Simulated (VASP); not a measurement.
# Sr3Sc2Fe2As2O5 (I4/mmm) in VASP: single point with PBEsol

Aim: the single point of Sr3Sc2Fe2As2O5 with PBEsol.

Program: VASP 6.6.1. These are calculated values, not measurements. Logs are shortened: lines on timing, memory, paths and dates and some standing lists are left out, and cuts for length are marked.

## (1) The cell of the first run

Symmetry: I4/mmm, No. 139, tetragonal system. The conventional cell has a = 4.069 Å, b = 4.069 Å, c = 26.876 Å, α = 90.00°, β = 90.00°, γ = 90.00°. Sr (site symmetry 4/mmm) has 12 O at 2.88 to 2.96 Å and 8 Sc at 3.45 Å and 2 Sr at 3.60 Å within 3.8 Å. Sr (site symmetry 4mm) has 4 O at 2.50 Å and 4 As at 3.28 Å and 4 Sc at 3.34 Å within 3.4 Å. Sc (site symmetry 4mm) has 5 O at 1.90 to 2.05 Å within 2.5 Å. Fe (site symmetry -4m2) has 4 As at 2.55 Å and 4 Fe at 2.88 Å within 3.4 Å. As (site symmetry 4mm) has 4 Fe at 2.55 Å and 1 Sc at 3.27 Å and 4 Sr at 3.28 Å within 3.4 Å. O (site symmetry 2mm) has 2 Sc at 2.05 Å and 2 Sr at 2.50 Å within 2.7 Å. O (site symmetry 4/mmm) has 2 Sc at 1.90 Å within 2.5 Å.

## (2) Single point, PBEsol, collinear spin, ferromagnetic start

File INCAR:

```
SYSTEM = Sr3Sc2Fe2As2O5
PREC = Accurate
ENCUT = 520
EDIFF = 1E-6
ISMEAR = 0
SIGMA = 0.1
LREAL = .FALSE.
LASPH = .TRUE.
NELM = 150
ALGO = Normal
ISIF = 2
LWAVE = .FALSE.
LCHARG = .FALSE.
ISPIN = 2
MAGMOM = 0 0 0 0 0 4 4 0 0 0 0 0 0 0
LORBIT = 11
LMAXMIX = 4
GGA = PS
NBANDS = 71
KPAR = 4
```

File KPOINTS:

```
regular mesh
0
G
  6 6 6
  0 0 0
```

File POSCAR:

```
Sr3Sc2Fe2As2O5
1.0
   -2.0345000000      2.0345000000     13.4380000000
    2.0345000000     -2.0345000000     13.4380000000
    2.0345000000      2.0345000000    -13.4380000000
Sr Sc Fe As O
3 2 2 2 5
Direct
    0.5000000000      0.5000000000      0.0000000000
    0.6337855000      0.6337855000      0.0000000000
    0.3662145000      0.3662145000      0.0000000000
    0.9292230000      0.9292230000      0.0000000000
    0.0707770000      0.0707770000      0.0000000000
    0.7500000000      0.2500000000      0.5000000000
    0.2500000000      0.7500000000      0.5000000000
    0.8074005000      0.8074005000      0.0000000000
    0.1925995000      0.1925995000      0.0000000000
    0.9202435000      0.4202435000      0.5000000000
    0.4202435000      0.9202435000      0.5000000000
    0.0797565000      0.5797565000      0.5000000000
    0.5797565000      0.0797565000      0.5000000000
    0.0000000000      0.0000000000      0.0000000000
```

Potentials or basis: VASP PAW PBE potentials, release 64 (Sr_sv, Sc_sv, Fe, As, O).

Run with:

```
cat potpaw_PBE.64/Sr_sv/POTCAR potpaw_PBE.64/Sc_sv/POTCAR potpaw_PBE.64/Fe/POTCAR potpaw_PBE.64/As/POTCAR potpaw_PBE.64/O/POTCAR > POTCAR
mpirun -np 4 vasp_std > vasp.out
```

OUTCAR:

```text
SYSTEM = Sr3Sc2Fe2As2O5
   PREC = Accurate
   ENCUT = 520
   EDIFF = 1E-6
   ISMEAR = 0
   LREAL = .FALSE.
   LASPH = .TRUE.
   NELM = 150
   ISIF = 2
   ISPIN = 2
   LORBIT = 11
   GGA = PS

 ion  position               nearest neighbor table
   1  0.500  0.500  0.000-  14 2.88  14 2.88  14 2.88  14 2.88  13 2.96  10 2.96  11 2.96  12 2.96
                            11 2.96  12 2.96  10 2.96  13 2.96   4 3.45   5 3.45   5 3.45   4 3.45
   2  0.634  0.634  0.000-  12 2.50  13 2.50  13 2.50  12 2.50   9 3.28   9 3.28   9 3.28   9 3.28
                             5 3.34   5 3.34   5 3.34   5 3.34   1 3.60   6 3.73   7 3.73   6 3.73
   3  0.366  0.366  0.000-  10 2.50  11 2.50  10 2.50  11 2.50   8 3.28   8 3.28   8 3.28   8 3.28
                             4 3.34   4 3.34   4 3.34   4 3.34   1 3.60   6 3.73   7 3.73   6 3.73
   4  0.929  0.929  0.000-  14 1.90  11 2.05  10 2.05  10 2.05  11 2.05   3 3.34   3 3.34   3 3.34
                             3 3.34   1 3.45   1 3.45   1 3.45   1 3.45
   5  0.071  0.071  0.000-  14 1.90  12 2.05  13 2.05  12 2.05  13 2.05   2 3.34   2 3.34   2 3.34
                             2 3.34   1 3.45   1 3.45   1 3.45   1 3.45
   6  0.750  0.250  0.500-   9 2.55   8 2.55   8 2.55   9 2.55   7 2.88   7 2.88   7 2.88   7 2.88
                             2 3.73   3 3.73   2 3.73   3 3.73
   7  0.250  0.750  0.500-   9 2.55   8 2.55   8 2.55   9 2.55   6 2.88   6 2.88   6 2.88   6 2.88
                             2 3.73   3 3.73   2 3.73   3 3.73
   8  0.807  0.807  0.000-   6 2.55   7 2.55   6 2.55   7 2.55   3 3.28   3 3.28   3 3.28   3 3.28

   9  0.193  0.193  0.000-   6 2.55   7 2.55   6 2.55   7 2.55   2 3.28   2 3.28   2 3.28   2 3.28

  10  0.920  0.420  0.500-   4 2.05   4 2.05   3 2.50   3 2.50   1 2.96   1 2.96
  11  0.420  0.920  0.500-   4 2.05   4 2.05   3 2.50   3 2.50   1 2.96   1 2.96
  12  0.080  0.580  0.500-   5 2.05   5 2.05   2 2.50   2 2.50   1 2.96   1 2.96
  13  0.580  0.080  0.500-   5 2.05   5 2.05   2 2.50   2 2.50   1 2.96   1 2.96
  14  0.000  0.000  0.000-   4 1.90   5 1.90   1 2.88   1 2.88   1 2.88   1 2.88

  LATTYP: Found a body centered tetragonal cell.
 ALAT       =     4.0690000000
 C/A-ratio  =     6.6050626690

  Lattice vectors:

 A1 = (  -2.0345000000,   2.0345000000,  13.4380000000)
 A2 = (   2.0345000000,  -2.0345000000,  13.4380000000)
 A3 = (   2.0345000000,   2.0345000000, -13.4380000000)

Analysis of symmetry for initial positions (statically):
=====================================================================
 Subroutine PRICEL returns:
 Original cell was already a primitive cell.

 Routine SETGRP: Setting up the symmetry group for a
 body centered tetragonal supercell.

 Subroutine GETGRP returns: Found 16 space group operations
 (whereof 16 operations were pure point group operations)
 out of a pool of 16 trial point group operations.

The static configuration has the point symmetry D_4h.

Analysis of symmetry for dynamics (positions and initial velocities):
=====================================================================
 Subroutine PRICEL returns:
 Original cell was already a primitive cell.

 Routine SETGRP: Setting up the symmetry group for a
 body centered tetragonal supercell.

 Subroutine GETGRP returns: Found 16 space group operations
 (whereof 16 operations were pure point group operations)
 out of a pool of 16 trial point group operations.

The dynamic configuration has the point symmetry D_4h.

Analysis of structural, dynamic, and magnetic symmetry:
=====================================================================
 Subroutine PRICEL returns:
 Original cell was already a primitive cell.

 Routine SETGRP: Setting up the symmetry group for a
 body centered tetragonal supercell.

 Subroutine GETGRP returns: Found 16 space group operations
 (whereof 16 operations were pure point group operations)
 out of a pool of 16 trial point group operations.

The overall configuration has the point symmetry D_4h.

 Subroutine INISYM returns: Found 16 space group operations
 (whereof 16 operations are pure point group operations),
 and found     1 'primitive' translations

----------------------------------------------------------------------------------------

                                     Primitive cell

  volume of cell :     222.4898

  direct lattice vectors                    reciprocal lattice vectors
    -2.034500000  2.034500000 13.438000000     0.000000000  0.245760629  0.037207918
[... 121 lines left out ...]
   NELECT =     108.0000    total number of electrons
   NUPDOWN=      -1.0000    fix difference up-down
   EMIN   =  10.00;   EMAX   =-10.00  energy-range for DOS
   EFERMI =   0.00;   METHOD = LEGACY
   ISMEAR =     0;   SIGMA  =   0.10  broadening in eV -4-tet -1-fermi 0-gaus
   EFERMI_NEDOS =   21; number of points for ismear=-14 and -15
   IALGO  =     38    algorithm
   IMIX   =      4    mixing-type and parameters
     AMIX     =   0.40;   BMIX     =  1.00
     AMIX_MAG =   1.60;   BMIX_MAG =  1.00
  volume/ion in A,a.u.               =      15.89       107.25
  Fermi-wavevector in a.u.,A,eV,Ry     =   1.286607  2.431336 22.522524  1.655359
  Thomas-Fermi vector in A             =   2.418672
   LORBIT       =     11    0 simple, 1 ext, 2 COOP (PROOUT), +10 PAW based schemes
   GGA     = PS    functional components
   LHFCALC =     F    Hartree Fock is set to
   AEXX    =    0.0000 exact exchange contribution
   IVDW    =     0    specifies the selected vdW correction
   LEPSILON=     F    determine dielectric tensor
   LRPA    =     F    only Hartree local field effects (RPA)
 spin polarized calculation
 Gauss-broadening in eV      SIGMA  =   0.10
  energy-cutoff  :      520.00
  volume of cell :      222.49
 maximum number of plane-waves:      6027
 NGX is ok and might be reduce to   108
   NGX = 51   NGY = 51   NGZ = 51

 number of electron     108.0000011 magnetization       5.5074570

 Free energy of the ion-electron system (eV)
  ---------------------------------------------------
  ext. energy  EPLUGINS =         0.00000000
  ---------------------------------------------------
  free energy    TOTEN  =      -104.17833595 eV

  energy without entropy =     -104.14417949  energy(sigma->0) =     -104.16125772

 E-fermi :   4.2435     XC(G=0): -10.7610

 val. band max:        4.2432949530   @ k =   0.3333  -0.0000   0.0000
 cond. band min:       4.2490610198   @ k =   0.0000   0.0000   0.0000
 fundamental gap:      0.0057660669
 Fermi energy:         4.2434771997

 spin component 1

 k-point     1 :       0.0000    0.0000    0.0000
  band No.  band energies     occupation
      1     -43.9634      1.00000
      2     -43.9590      1.00000
      3     -31.1390      1.00000
      4     -29.8702      1.00000
      5     -29.8700      1.00000
      6     -23.1824      1.00000
[... 1645 lines left out ...]
     65       7.6084      0.00000
     66       7.6852      0.00000

 [... further k-points ...]

 spin component 2

 k-point     1 :       0.0000    0.0000    0.0000
  band No.  band energies     occupation
      1     -43.9600      1.00000
      2     -43.9556      1.00000
      3     -31.1388      1.00000
      4     -29.8693      1.00000
      5     -29.8691      1.00000
      6     -23.1761      1.00000
[... 1645 lines left out ...]
     65       7.6967      0.00000
     66       8.1749      0.00000

 [... further k-points ...]

 [bands above 66 left out]

------------------------ aborting loop because EDIFF is reached ----------------------------------------

  FORCE on cell =-STRESS in cart. coord.  units (eV):
  Direction    XX          YY          ZZ          XY          YZ          ZX
  --------------------------------------------------------------------------------------
  -------------------------------------------------------------------------------------
  Total       -3.0191119     -3.0191119      2.0585409      0.0000000      0.0000000      0.0000000
  in kB      -21.7410127    -21.7410127     14.8238177      0.0000000      0.0000000      0.0000000
  external PRESSURE =      -9.5527359 kB  Pullay stress =       0.0000000 kB

 VOLUME and BASIS-vectors are now :
 -----------------------------------------------------------------------------
  energy-cutoff  :      520.00
  volume of cell :      222.49
      direct lattice vectors                 reciprocal lattice vectors
    -2.034500000  2.034500000 13.438000000     0.000000000  0.245760629  0.037207918
     2.034500000 -2.034500000 13.438000000     0.245760629  0.000000000  0.037207918
     2.034500000  2.034500000-13.438000000     0.245760629  0.245760629  0.000000000

 POSITION                                       TOTAL-FORCE (eV/Angst)
 -----------------------------------------------------------------------------------
      0.00000      0.00000     13.43800        -0.000000     -0.000000     -0.000000
      0.00000      0.00000     17.03362         0.000000      0.000000      0.516725
      0.00000      0.00000      9.84238        -0.000000     -0.000000     -0.516725
      0.00000      0.00000     24.97380         0.000000      0.000000     -1.051369
      0.00000      0.00000      1.90220        -0.000000     -0.000000      1.051369
     -0.00000      2.03450      6.71900        -0.000000     -0.000000     -0.000000
      2.03450     -0.00000      6.71900        -0.000000     -0.000000     -0.000000
      0.00000      0.00000     21.69970         0.000000      0.000000     -1.199375
      0.00000      0.00000      5.17630         0.000000      0.000000      1.199375
      0.00000      2.03450     11.29446        -0.000000      0.000000      0.075293
      2.03450      0.00000     11.29446         0.000000     -0.000000      0.075293
      2.03450      0.00000      2.14354         0.000000     -0.000000     -0.075293
      0.00000      2.03450      2.14354        -0.000000      0.000000     -0.075293
      0.00000      0.00000      0.00000        -0.000000     -0.000000     -0.000000
 -----------------------------------------------------------------------------------
    total drift:                               -0.000000      0.000000      0.000000

  FREE ENERGIE OF THE ION-ELECTRON SYSTEM (eV)
  ---------------------------------------------------
  free  energy   TOTEN  =      -104.1783359506 eV

  energy  without entropy=     -104.1441794918  energy(sigma->0) =     -104.16125772

 total charge

# of ion       s       p       d       tot
------------------------------------------
    1        1.995   5.740   0.170   7.906
    2        2.011   5.770   0.275   8.055
    3        2.011   5.770   0.275   8.055
    4        2.256   6.326   1.267   9.849
    5        2.256   6.326   1.267   9.849
    6        0.358   0.374   6.149   6.881
    7        0.358   0.374   6.149   6.881
    8        1.210   1.539   0.035   2.784
    9        1.210   1.539   0.035   2.784
   10        1.555   3.470   0.000   5.025
   11        1.555   3.470   0.000   5.025
   12        1.555   3.470   0.000   5.025
   13        1.555   3.470   0.000   5.025
   14        1.565   3.497   0.000   5.061
--------------------------------------------------
tot         21.453  51.133  15.621  88.206

 magnetization (x)

# of ion       s       p       d       tot
------------------------------------------
    1        0.000   0.000   0.000   0.000
    2       -0.000  -0.000   0.002   0.002
    3       -0.000  -0.000   0.002   0.002
    4        0.001   0.001   0.003   0.005
    5        0.001   0.001   0.003   0.005
    6        0.023   0.028   2.625   2.676
    7        0.023   0.028   2.625   2.676
    8        0.002  -0.026   0.003  -0.022
    9        0.002  -0.026   0.003  -0.022
   10        0.000   0.002   0.000   0.003
   11        0.000   0.002   0.000   0.003
   12        0.000   0.002   0.000   0.003
   13        0.000   0.002   0.000   0.003
   14        0.000   0.003   0.000   0.003
--------------------------------------------------
tot          0.052   0.018   5.266   5.336
```

Run time: 2 h. Hardware: 4 MPI ranks of Intel Xeon Platinum 8488C (Sapphire Rapids), shared host; peak memory 3.7 GiB.

What came out:

```
Free energy                                           : -104.1783 eV
Pressure                                              : -1.0 GPa
Largest force                                         : 1.199 eV/Å
Net moment                                            : 5.51 μB per cell
Site moments                                          : Sr +0.00; Sc +0.01; Fe +2.68; As -0.02; O +0.00 μB
Valence electrons inside the program's atomic spheres : Sr 7.91, 8.05 (each value once); Sc 9.85; Fe 6.88; As 2.78; O 5.03, 5.06 (each value once)
```

Forces on the atoms (eV/Å):
```
Sr   0.000  0.000  0.000
Sr   0.000  0.000  0.517
Sr   0.000  0.000 -0.517
Sc   0.000  0.000 -1.051
Sc   0.000  0.000  1.051
Fe   0.000  0.000  0.000
Fe   0.000  0.000  0.000
As   0.000  0.000 -1.199
As   0.000  0.000  1.199
O    0.000  0.000  0.075
O    0.000  0.000  0.075
O    0.000  0.000 -0.075
O    0.000  0.000 -0.075
O    0.000  0.000  0.000
```

Levels at points of the mesh, in eV from the Fermi level:
Spin up:
```tsv
k point	band 54	band 55	band 56	band 57	band 58	band 59
(0.00, 0.00, 0.00)	-0.94	-0.94	-0.13	1.22	1.22	2.20
(0.50, 0.00, 0.00)	-2.18	-0.26	-0.21	0.48	0.50	2.89
(0.50, 0.50, 0.00)	-1.94	-1.91	-1.90	-0.75	-0.75	2.68
(0.50, 0.50, 0.50)	-0.94	-0.94	-0.36	1.21	1.21	2.20
```
Spin down:
```
           k point  band 48  band 49  band 50  band 51  band 52  band 53  band 54  band 55
(0.00, 0.00, 0.00)    -1.65    -1.19     0.01     0.05     0.47     0.82     0.82     1.17
(0.50, 0.00, 0.00)    -1.97    -0.26    -0.26    -0.07    -0.06     0.25     0.25     1.29
(0.50, 0.50, 0.00)    -1.94    -0.86    -0.86    -0.68    -0.68     0.55     0.55     0.62
(0.50, 0.50, 0.50)    -1.64    -1.19     0.03     0.06     0.28     0.82     0.82     1.17
```

Caveat: the PAW data sets were made with another functional, which shifts forces and pressure a little; the run started ferromagnetic, and an antiferromagnetic order may lie lower in energy.
